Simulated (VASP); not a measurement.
# AlN: convergence, excitons with model screening

AlN, F-43m (no. 216), 2 atoms in the cell. PBE, BSE with a model dielectric function; PAW potentials Al_GW, N_GW (PBE set). VASP 6.6.1.

Wanted: first bright excitation within 0.05 eV; spectrum broadened by 0.3 eV (imaginary part of ε) within 12 %.

k mesh of the G0W0 step: 4 × 4 × 4; Optimised for: exciton energies.

POSCAR:
```
AlN
1.0
    0.0000000000      2.1839935596      2.1839935596
    2.1839935596      0.0000000000      2.1839935596
    2.1839935596      2.1839935596      0.0000000000
Al N
1 1
Direct
    0.0000000000      0.0000000000      0.0000000000
    0.2500000000      0.2500000000      0.2500000000
```

The series start from Conduction bands in the pairs: 4; Valence bands in the pairs: 3; Largest pair energy, which also ends the spectrum (eV): 25; Cutoff of the response function (eV): 120; Grid for exchange-like terms: Normal; k mesh: 6 × 6 × 6. Each series keeps the choices made before it, and each single choice may use up half of a tolerance. Times cover all steps of a run.

## Conduction bands in the pairs

| Conduction bands in the pairs | First bright excitation (eV) | Spectrum broadened by 0.3 eV (imaginary part of ε), largest deviation against the largest value | Time (s) |
|---|---|---|---|
| 1 | 4.741 | 55 % | 171 |
| 2 | 4.740 | 35 % | 189 |
| 4 | 4.739 | 6 % | 229 |
| 8 (reference) | 4.738 | 0 % | 367 |

Chosen: 8; the next looser run is off by more than half of the tolerance, so convergence isn't shown beyond this value.

## Valence bands in the pairs

| Valence bands in the pairs | First bright excitation (eV) | Spectrum broadened by 0.3 eV (imaginary part of ε), largest deviation against the largest value | Time (s) |
|---|---|---|---|
| 1 | 4.747 | 51 % | 243 |
| 2 | 4.742 | 6.8 % | 296 |
| 3 | 4.738 | 0.67 % | 367 |
| 4 (reference) | 4.738 | 0 % | 396 |

Chosen: 3, the loosest value from which every tighter one stays within half of the tolerance.

## Largest pair energy, which also ends the spectrum (eV)

| Largest pair energy, which also ends the spectrum (eV) | First bright excitation (eV) | Spectrum broadened by 0.3 eV (imaginary part of ε), largest deviation against the largest value | Time (s) |
|---|---|---|---|
| 9 | 4.743 | 58 % | 210 |
| 13 | 4.740 | 39 % | 335 |
| 18 | 4.739 | 7.7 % | 330 |
| 25 (reference) | 4.738 | 0 % | 367 |

Chosen: 25; the next looser run is off by more than half of the tolerance, so convergence isn't shown beyond this value.

## Cutoff of the response function (eV)

| Cutoff of the response function (eV) | First bright excitation (eV) | Spectrum broadened by 0.3 eV (imaginary part of ε), largest deviation against the largest value | Time (s) |
|---|---|---|---|
| 40 | 4.725 | 20 % | 351 |
| 80 | 4.730 | 13 % | 352 |
| 120 | 4.738 | 2.8 % | 367 |
| 180 (reference) | 4.741 | 0 % | 326 |

Chosen: 120.

## Grid for exchange-like terms

| Grid for exchange-like terms | First bright excitation (eV) | Spectrum broadened by 0.3 eV (imaginary part of ε), largest deviation against the largest value | Time (s) |
|---|---|---|---|
| Normal | 4.738 | 0 % | 367 |
| Fast | 4.738 | 0.011 % | 253 |

Chosen: Fast, the fastest of those that stay within half of the tolerance.

## k mesh

| k mesh | First bright excitation (eV) | Spectrum broadened by 0.3 eV (imaginary part of ε), largest deviation against the largest value | Time (s) |
|---|---|---|---|
| 4 × 4 × 4 | 4.428 | 78 % | 141 |
| 6 × 6 × 6 | 4.738 | 31 % | 253 |
| 8 × 8 × 8 (reference) | 4.887 | 0 % | 1381 |

Chosen: 8 × 8 × 8; the next looser run is off by more than half of the tolerance, so convergence isn't shown beyond this value.

## All choices together

| Input | First bright excitation (eV) | Spectrum broadened by 0.3 eV (imaginary part of ε), largest deviation against the largest value | Time (s) |
|---|---|---|---|
| no scissor, one pair of bands, coarse mesh (naive) | 3.272 | 83 % | 136 |
| chosen settings | 4.887 | 2.8 % | 1381 |
| reference settings throughout | 4.888 | 0 % | 2265 |

The chosen settings stay within the tolerance of the reference run, but the reference itself isn't shown to be converged in: Conduction bands in the pairs, Largest pair energy, which also ends the spectrum (eV), k mesh.

## The input

INCAR.step1:
```
EDIFF = 1E-8 ; ENCUT = 420
ISMEAR = 0 ; KPAR = 4
LASPH = T ; LCHARG = F
LEPSILON = T ; LRPA = T
LWAVE = F ; PREC = Accurate
SIGMA = 0.02
```

INCAR.step2, as INCAR.step1 but for:
```
- LEPSILON = T
- LRPA = T
- LWAVE = F
+ LWAVE = T
```

INCAR.step3, as INCAR.step2 but for:
```
- EDIFF = 1E-8
+ ALGO = Exact
+ EDIFF = 1E-7
+ ISTART = 1
+ LOPTICS = T
+ NBANDS = 64
+ NEDOS = 2000
+ NELM = 1
```

INCAR.step4:
```
ALGO = EVGW0 ; ENCUT = 420
ENCUTGW = 120 ; ISMEAR = 0
ISTART = 1 ; KPAR = 4
LASPH = T ; LCHARG = F
LWAVE = T ; NBANDS = 64
NBANDSGW = 20 ; NELMGW = 1
NOMEGA = 96 ; OMEGAMAX = 30
PREC = Accurate ; PRECFOCK = Fast
SIGMA = 0.02
```

INCAR.step5:
```
EDIFF = 1E-7 ; ENCUT = 420
ISMEAR = 0 ; KPAR = 4
LASPH = T ; LCHARG = F
LOPTICS = T ; LWAVE = T
NBANDS = 16 ; NEDOS = 2000
PREC = Accurate ; SIGMA = 0.02
```

INCAR.step6:
```
AEXX = 0.2329 ; ALGO = TDHF
ANTIRES = 0 ; CSHIFT = 0.15
EDIFF = 1E-7 ; ENCUT = 420
ENCUTGW = 120 ; HFSCREEN = 1.42
IBSE = 2 ; ISMEAR = 0
ISTART = 1 ; KPAR = 4
LADDER = T ; LASPH = T
LCHARG = F ; LFXC = F
LHARTREE = T ; LHFCALC = T
LMODELHF = T ; LWAVE = F
NBANDS = 16 ; NBANDSO = 3
NBANDSV = 8 ; NBSEEIG = 4
NOMEGA = 1000 ; OMEGAMAX = 25
PREC = Accurate ; PRECFOCK = Fast
SCISSOR = 1.168 ; SIGMA = 0.02
```

KPOINTS.step1:
```
k-points
0
Gamma
  10 10 10
```

KPOINTS.step2:
```
k-points
0
Gamma
  4 4 4
```

KPOINTS.step5:
```
Automatic mesh
0
Gamma
  8 8 8
  0 0 0
```

Commands (each step's output is kept before the next begins):
```
cat potpaw_PBE.64/Al_GW/POTCAR potpaw_PBE.64/N_GW/POTCAR > POTCAR
cp INCAR.step1 INCAR
cp KPOINTS.step1 KPOINTS
mpirun -np 4 vasp_std > vasp.out
rm WAVECAR CHG
cp INCAR.step2 INCAR
cp KPOINTS.step2 KPOINTS
mpirun -np 4 vasp_std > vasp.out
cp INCAR.step3 INCAR
mpirun -np 4 vasp_std > vasp.out
cp INCAR.step4 INCAR
mpirun -np 4 vasp_std > vasp.out
rm W*.tmp WAVECAR CHG WAVEDER
cp INCAR.step5 INCAR
cp KPOINTS.step5 KPOINTS
mpirun -np 4 vasp_std > vasp.out
cp INCAR.step6 INCAR
mpirun -np 4 vasp_std > vasp.out
```

Limits: The 8×8×8 mesh is coarse for a spectrum: peaks stand apart that a denser mesh merges; the scissor comes from a small G0W0 step, so absolute energies aren't converged; the pairs hold 3 valence and 8 conduction bands, and what lies beyond is missing from ε; spectra are compared up to 20 eV; SCISSOR follows the smallest gap; the direct gap's correction is 1.50 eV, so direct excitations lie about 0.3 eV too low.

The chosen input took VASP 6.6.1 1381 s on 4 cores (AMD EPYC 7571), a shared host.

## An input that fails: no ladder

It runs to its end, but against the unchanged starting input it is off by 0.616 eV in the first bright excitation, 84 % in the spectrum broadened by 0.3 eV (imaginary part of ε).

Changes against the starting input:
```
(step 6)
- LADDER = True
+ LADDER = False
```
